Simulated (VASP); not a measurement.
# HfRu (Pm-3m) in VASP: further runs

The runs below take HfRu through single point, with r2SCAN.

Everything below comes from runs of VASP 6.6.1. Logs are shortened: lines on timing, memory, paths and dates and some standing lists are left out, and cuts for length are marked.

### Step 1. The cell of the first run

The structure is cubic, space group Pm-3m (No. 221). Conventional cell: a = 3.230 Å, b = 3.230 Å, c = 3.230 Å, α = 90.00°, β = 90.00°, γ = 90.00°. Within 3.7 Å of Hf (site symmetry m-3m) lie 8 Ru at 2.80 Å and 6 Hf at 3.23 Å. Ru (site symmetry m-3m) has 8 Hf at 2.80 Å and 6 Ru at 3.23 Å within 3.7 Å.

### Step 2. Single point, r2SCAN

POSCAR

```
HfRu
1.0
    3.2298556804      0.0000000000      0.0000000000
    0.0000000000      3.2298556804      0.0000000000
    0.0000000000      0.0000000000      3.2298556804
Hf Ru
1 1
Direct
    0.0000000000      0.0000000000      0.0000000000
    0.5000000000      0.5000000000      0.5000000000
```

INCAR.step1

```
PREC = Accurate
ENCUT = 520
ISMEAR = -1
SIGMA = 0.1
LREAL = False
LASPH = True
NELM = 100
NBANDS = 19
GGA = PE
ALGO = Normal
EDIFF = 1E-4
LWAVE = True
LCHARG = False
```

INCAR.step2

```
PREC = Accurate
ENCUT = 520
EDIFF = 1E-7
ISMEAR = -1
SIGMA = 0.1
LREAL = False
LASPH = True
NELM = 100
ALGO = Normal
ISIF = 2
LWAVE = False
LCHARG = False
METAGGA = R2SCAN
LMIXTAU = True
NBANDS = 19
ISTART = 1
```

KPOINTS

```
Automatic mesh
0
Gamma
  10 10 10
```

Potentials or basis: VASP PAW PBE potentials, release 64 (Hf_pv, Ru_pv).

On the command line:

```
cat potpaw_PBE.64/Hf_pv/POTCAR potpaw_PBE.64/Ru_pv/POTCAR > POTCAR
cp INCAR.step1 INCAR
mpirun -np 1 vasp_std > vasp.out
cp INCAR.step2 INCAR
mpirun -np 1 vasp_std > vasp.out
```

OUTCAR:

```text
PREC = Accurate
   ENCUT = 520
   EDIFF = 1E-7
   ISMEAR = -1
   LREAL = False
   LASPH = True
   NELM = 100
   ISIF = 2
   METAGGA = R2SCAN
   ISTART = 1

 ion  position               nearest neighbor table
   1  0.000  0.000  0.000-   2 2.80   2 2.80   2 2.80   2 2.80   2 2.80   2 2.80   2 2.80   2 2.80

   2  0.500  0.500  0.500-   1 2.80   1 2.80   1 2.80   1 2.80   1 2.80   1 2.80   1 2.80   1 2.80

  LATTYP: Found a simple cubic cell.
 ALAT       =     3.2298556804

  Lattice vectors:

 A1 = (   3.2298556804,   0.0000000000,   0.0000000000)
 A2 = (   0.0000000000,   3.2298556804,   0.0000000000)
 A3 = (   0.0000000000,   0.0000000000,   3.2298556804)

Analysis of symmetry for initial positions (statically):
=====================================================================
 Subroutine PRICEL returns:
 Original cell was already a primitive cell.

 Routine SETGRP: Setting up the symmetry group for a
 simple cubic supercell.

 Subroutine GETGRP returns: Found 48 space group operations
 (whereof 48 operations were pure point group operations)
 out of a pool of 48 trial point group operations.

The static configuration has the point symmetry O_h .

Analysis of symmetry for dynamics (positions and initial velocities):
=====================================================================
 Subroutine PRICEL returns:
 Original cell was already a primitive cell.

 Routine SETGRP: Setting up the symmetry group for a
 simple cubic supercell.

 Subroutine GETGRP returns: Found 48 space group operations
 (whereof 48 operations were pure point group operations)
 out of a pool of 48 trial point group operations.

The dynamic configuration has the point symmetry O_h .

 Subroutine INISYM returns: Found 48 space group operations
 (whereof 48 operations are pure point group operations),
 and found     1 'primitive' translations

----------------------------------------------------------------------------------------

                                     Primitive cell

  volume of cell :      33.6938

  direct lattice vectors                    reciprocal lattice vectors
     3.229855680  0.000000000  0.000000000     0.309611357  0.000000000  0.000000000
     0.000000000  3.229855680  0.000000000     0.000000000  0.309611357  0.000000000
     0.000000000  0.000000000  3.229855680     0.000000000  0.000000000  0.309611357

  length of vectors
     3.229855680  3.229855680  3.229855680     0.309611357  0.309611357  0.309611357

  position of ions in fractional coordinates (direct lattice)
     0.000000000  0.000000000  0.000000000
     0.500000000  0.500000000  0.500000000

  ion indices of the primitive-cell ions
   primitive index   ion index
                 1           1
                 2           2

----------------------------------------------------------------------------------------

 KPOINTS: Automatic mesh

Automatic generation of k-mesh.
 Grid dimensions read from file:
 generate k-points for:   10   10   10

 Generating k-lattice:

  Cartesian coordinates                     Fractional coordinates (reciprocal lattice)
     0.030961136  0.000000000  0.000000000     0.100000000  0.000000000  0.000000000
     0.000000000  0.030961136  0.000000000     0.000000000  0.100000000  0.000000000
     0.000000000  0.000000000  0.030961136     0.000000000  0.000000000  0.100000000

  Length of vectors
     0.030961136  0.030961136  0.030961136

  Shift w.r.t. Gamma in fractional coordinates (k-lattice)
     0.000000000  0.000000000  0.000000000

 Subroutine IBZKPT returns following result:
 ===========================================

 Found     56 irreducible k-points:

 Following reciprocal coordinates:
            Coordinates               Weight
  0.000000  0.000000  0.000000      1.000000
  0.100000  0.000000  0.000000      6.000000
  0.200000  0.000000  0.000000      6.000000
  0.300000  0.000000  0.000000      6.000000
  0.400000  0.000000  0.000000      6.000000
  0.500000  0.000000  0.000000      3.000000
[... 16 lines left out ...]
  0.200000  0.100000  0.100000     24.000000
  0.300000  0.100000  0.100000     24.000000
 [... further k-points ...]
   k-points           NKPTS =     56   k-points in BZ     NKDIM =     56   number of bands    NBANDS=     19
   number of dos      NEDOS =    301   number of ions     NIONS =      2
   total plane-waves  NPLWV =  13824
   dimension x,y,z NGX =    24 NGY =   24 NGZ =   24
   dimension x,y,z NGXF=    48 NGYF=   48 NGZF=   48
   ions per type =               1   1
   NGX,Y,Z   is equivalent  to a cutoff of  12.35, 12.35, 12.35 a.u.
   NGXF,Y,Z  is equivalent  to a cutoff of  24.71, 24.71, 24.71 a.u.
 SYSTEM =  unknown system
   PREC   = accura    normal or accurate (medium, high low for compatibility)
   ISTART =      1    job   : 0-new  1-cont  2-samecut
   ICHARG =      0    charge: 1-file 2-atom 10-const
   ISPIN  =      1    spin polarized calculation?
   LNONCOLLINEAR =      F non collinear calculations
   LSORBIT =      F    spin-orbit coupling
   LASPH  =      T    aspherical Exc in radial PAW
   ENCUT  =  520.0 eV  38.22 Ry    6.18 a.u.   6.01  6.01  6.01*2*pi/ulx,y,z
   NELM   =    100;   NELMIN=  2; NELMDL=  0     # of ELM steps
   EDIFF  = 0.1E-06   stopping-criterion for ELM
   LREAL  =      F    real-space projection
   EDIFFG = 0.1E-05   stopping-criterion for IOM
   NSW    =      0    number of steps for IOM
   IBRION =     -1    ionic relax: 0-MD 1-quasi-New 2-CG
   NFREE  =      0    steps in history (QN), initial steepest desc. (CG)
   ISIF   =      2    stress and relaxation
   ISYM   =      2    0-nonsym 1-usesym 2-fastsym
   POTIM  = 0.5000    time-step for ionic-motion
   TEBEG  =    0.0;   TEEND  =   0.0 temperature during run
   PSTRESS=    0.0 pullay stress
   NELECT =      24.0000    total number of electrons
   NUPDOWN=      -1.0000    fix difference up-down
   EMIN   =  10.00;   EMAX   =-10.00  energy-range for DOS
   EFERMI =   0.00;   METHOD = LEGACY
   ISMEAR =    -1;   SIGMA  =   0.10  broadening in eV -4-tet -1-fermi 0-gaus
   EFERMI_NEDOS =   21; number of points for ismear=-14 and -15
   IALGO  =     38    algorithm
   IMIX   =      4    mixing-type and parameters
     AMIX     =   0.40;   BMIX     =  1.00
     AMIX_MAG =   1.60;   BMIX_MAG =  1.00
  volume/ion in A,a.u.               =      16.85       113.69
  Fermi-wavevector in a.u.,A,eV,Ry     =   1.462050  2.762873 29.083667  2.137589
  Thomas-Fermi vector in A             =   2.578309
   LORBIT       =      0    0 simple, 1 ext, 2 COOP (PROOUT), +10 PAW based schemes
   METAGGA = R2SCAN    functional components
   LHFCALC =     F    Hartree Fock is set to
   AEXX    =    0.0000 exact exchange contribution
   IVDW    =     0    specifies the selected vdW correction
   LEPSILON=     F    determine dielectric tensor
   LRPA    =     F    only Hartree local field effects (RPA)
 non-spin polarized calculation
  energy-cutoff  :      520.00
  volume of cell :       33.69
 maximum number of plane-waves:       934
   NGX = 13   NGY = 13   NGZ = 13

 number of electron      24.0000011 magnetization

 Free energy of the ion-electron system (eV)
  ---------------------------------------------------
  ext. energy  EPLUGINS =         0.00000000
  ---------------------------------------------------
  free energy    TOTEN  =       -72.38833953 eV

  energy without entropy =      -72.37344081  energy(sigma->0) =      -72.38089017

 E-fermi :   8.5813     XC(G=0): -13.8080

 val. band max:        8.5258338849   @ k =   0.4000   0.1000   0.0000
 cond. band min:       8.6057201247   @ k =   0.5000   0.1000   0.1000
 fundamental gap:      0.0798862397
 Fermi energy:         8.5812828710

 k-point     1 :       0.0000    0.0000    0.0000
  band No.  band energies     occupation
      1     -35.5108      2.00000
      2     -35.5108      2.00000
      3     -35.5108      2.00000
      4     -23.1529      2.00000
      5     -23.1529      2.00000
      6     -23.1529      2.00000
[... 11 lines left out ...]
     18      17.2927      0.00000
     19      17.2927      0.00000

 k-point     2 :       0.1000    0.0000    0.0000
  band No.  band energies     occupation
      1     -35.5195      2.00000
      2     -35.5095      2.00000
      3     -35.5095      2.00000
      4     -23.1937      2.00000
      5     -23.1520      2.00000
      6     -23.1520      2.00000
[... 11 lines left out ...]
     18      16.6535      0.00000
     19      17.7339      0.00000

 k-point     3 :       0.2000    0.0000    0.0000
  band No.  band energies     occupation
      1     -35.5423      2.00000
      2     -35.5061      2.00000
      3     -35.5061      2.00000
      4     -23.2989      2.00000
      5     -23.1497      2.00000
      6     -23.1497      2.00000
[... 11 lines left out ...]
     18      15.4093      0.00000
     19      17.7341      0.00000

 k-point     4 :       0.3000    0.0000    0.0000
  band No.  band energies     occupation
      1     -35.5703      2.00000
      2     -35.5019      2.00000
      3     -35.5019      2.00000
      4     -23.4263      2.00000
      5     -23.1468      2.00000
      6     -23.1468      2.00000
[... 11 lines left out ...]
     18      14.6675      0.00000
     19      17.7341      0.00000

 k-point     5 :       0.4000    0.0000    0.0000
  band No.  band energies     occupation
      1     -35.5928      2.00000
      2     -35.4985      2.00000
      3     -35.4985      2.00000
      4     -23.5273      2.00000
      5     -23.1445      2.00000
      6     -23.1445      2.00000
[... 11 lines left out ...]
     18      14.8322      0.00000
     19      17.7340      0.00000
[... 334 lines left out ...]
      2     -35.6060      2.00000
      3     -35.4875      2.00000
      4     -23.4704      2.00000
      5     -23.4704      2.00000
      6     -23.1020      2.00000
[... 11 lines left out ...]
     18      14.9298      0.00000
     19      17.7334      0.00000

 k-point    22 :       0.1000    0.1000    0.1000
  band No.  band energies     occupation
      1     -35.5185      2.00000
      2     -35.5185      2.00000
      3     -35.5148      2.00000
      4     -23.2026      2.00000
      5     -23.1838      2.00000
      6     -23.1838      2.00000
[... 11 lines left out ...]
     18      18.2867      0.00000
     19      18.2881      0.00000

 k-point    23 :       0.2000    0.1000    0.1000
  band No.  band energies     occupation
      1     -35.5411      2.00000
      2     -35.5150      2.00000
      3     -35.5134      2.00000
      4     -23.2933      2.00000
      5     -23.1866      2.00000
      6     -23.1817      2.00000
[... 11 lines left out ...]
     18      16.9862      0.00000
     19      17.7340      0.00000

 k-point    24 :       0.3000    0.1000    0.1000
  band No.  band energies     occupation
      1     -35.5699      2.00000
      2     -35.5107      2.00000
      3     -35.5106      2.00000
      4     -23.4149      2.00000
      5     -23.1791      2.00000
      6     -23.1781      2.00000
[... 11 lines left out ...]
     18      15.7762      0.00000
     19      17.7340      0.00000

 [... further k-points ...]

------------------------ aborting loop because EDIFF is reached ----------------------------------------

  FORCE on cell =-STRESS in cart. coord.  units (eV):
  Direction    XX          YY          ZZ          XY          YZ          ZX
  --------------------------------------------------------------------------------------
  -------------------------------------------------------------------------------------
  Total       -0.2290912     -0.2290912     -0.2290912      0.0000000      0.0000000      0.0000000
  in kB      -10.8935568    -10.8935568    -10.8935568      0.0000000      0.0000000      0.0000000
  external PRESSURE =     -10.8935568 kB  Pullay stress =       0.0000000 kB

 VOLUME and BASIS-vectors are now :
 -----------------------------------------------------------------------------
  energy-cutoff  :      520.00
  volume of cell :       33.69
      direct lattice vectors                 reciprocal lattice vectors
     3.229855680  0.000000000  0.000000000     0.309611357  0.000000000  0.000000000
     0.000000000  3.229855680  0.000000000     0.000000000  0.309611357  0.000000000
     0.000000000  0.000000000  3.229855680     0.000000000  0.000000000  0.309611357

 POSITION                                       TOTAL-FORCE (eV/Angst)
 -----------------------------------------------------------------------------------
      0.00000      0.00000      0.00000         0.000000      0.000000      0.000000
      1.61493      1.61493      1.61493         0.000000      0.000000      0.000000
 -----------------------------------------------------------------------------------
    total drift:                                0.000000      0.000000     -0.000000

  FREE ENERGIE OF THE ION-ELECTRON SYSTEM (eV)
  ---------------------------------------------------
  free  energy   TOTEN  =       -72.3883395332 eV

  energy  without entropy=      -72.3734408077  energy(sigma->0) =      -72.38089017
```

Wall time 3 min (1 thread of Intel Xeon 8259CL, shared host); peak memory 0.17 GiB.

What came out:

```yaml
Free_energy: -72.3883 eV
Pressure: -1.1 GPa
Band_gap_on_the_k_mesh: zero (bands 12 and 13 overlap by 1.72 eV)
```

Levels at points of the mesh, in eV from the Fermi level:
| k point | band 8 | band 9 | band 10 | band 11 | band 12 | band 13 | band 14 | band 15 | band 16 | band 17 |
| --- | --- | --- | --- | --- | --- | --- | --- | --- | --- | --- |
| (0.00, 0.00, 0.00) | -5.20 | -5.20 | -1.85 | -1.85 | -1.85 | 2.28 | 2.28 | 5.87 | 5.87 | 5.87 |
| (0.50, 0.00, 0.00) | -4.30 | -3.43 | -2.06 | -2.06 | -1.14 | -0.90 | 1.21 | 1.56 | 1.56 | 4.37 |
| (0.50, 0.50, 0.00) | -5.31 | -3.43 | -3.43 | 0.08 | 0.82 | 1.02 | 1.02 | 2.96 | 5.80 | 5.80 |
| (0.50, 0.50, 0.50) | -3.35 | -3.35 | -1.96 | -1.96 | -1.96 | 0.16 | 0.16 | 6.57 | 6.57 | 7.31 |

Caveat: the PAW data sets were made with another functional, which shifts forces and pressure a little; spin-orbit coupling is left out, which moves the levels of the heavy elements.

### Step 3. Single point, r2SCAN

POSCAR

```
HfRu
1.0
    3.2298556800      0.0000000000      0.0000000000
    0.0000000000      3.2298556800      0.0000000000
    0.0000000000      0.0000000000      3.2298556800
Hf Ru
1 1
Direct
    0.0000000000      0.0000000000      0.0000000000
    0.5000000000      0.5000000000      0.5000000000
```

INCAR.step1

```
ALGO = Normal
EDIFF = 1E-4
ENCUT = 520
GGA = PE
ISMEAR = -1
LASPH = T
LCHARG = F
LREAL = F
LWAVE = T
NBANDS = 19
NELM = 60
PREC = Accurate
SIGMA = 0.1
```

INCAR.step2

```
ALGO = Normal
EDIFF = 1E-6
ENCUT = 520
ISIF = 2
ISMEAR = -1
ISTART = 1
LASPH = T
LCHARG = F
LMIXTAU = T
LREAL = F
LWAVE = F
METAGGA = R2SCAN
NBANDS = 19
NELM = 60
PREC = Accurate
SIGMA = 0.1
```

KPOINTS

```
k-points
0
Gamma
  10 10 10
```

Potentials or basis: VASP PAW PBE potentials, release 64 (Hf_pv, Ru_pv).

On the command line:

```
cat potpaw_PBE.64/Hf_pv/POTCAR potpaw_PBE.64/Ru_pv/POTCAR > POTCAR
cp INCAR.step1 INCAR
mpirun -np 1 vasp_std > vasp.out
cp INCAR.step2 INCAR
mpirun -np 1 vasp_std > vasp.out
```

Wall time 2.5 min (1 thread of Intel Xeon 8259CL, shared host); peak memory 0.17 GiB.

The run converged. Its results:

```yaml
Free_energy: -72.3883 eV
Pressure: -1.1 GPa
Band_gap_on_the_k_mesh: zero (bands 12 and 13 overlap by 1.72 eV)
```

Levels at points of the mesh, in eV from the Fermi level:
| k point | band 9 | band 10 | band 11 | band 12 | band 13 | band 14 | band 15 | band 16 |
| --- | --- | --- | --- | --- | --- | --- | --- | --- |
| (0.00, 0.00, 0.00) | -5.20 | -1.85 | -1.85 | -1.85 | 2.28 | 2.28 | 5.87 | 5.87 |
| (0.50, 0.00, 0.00) | -3.43 | -2.06 | -2.06 | -1.14 | -0.90 | 1.21 | 1.56 | 1.56 |
| (0.50, 0.50, 0.00) | -3.43 | -3.43 | 0.08 | 0.82 | 1.02 | 1.02 | 2.96 | 5.80 |
| (0.50, 0.50, 0.50) | -3.35 | -1.96 | -1.96 | -1.96 | 0.16 | 0.16 | 6.57 | 6.57 |

Caveat: the PAW data sets were made with another functional, which shifts forces and pressure a little; spin-orbit coupling is left out, which moves the levels of the heavy elements.
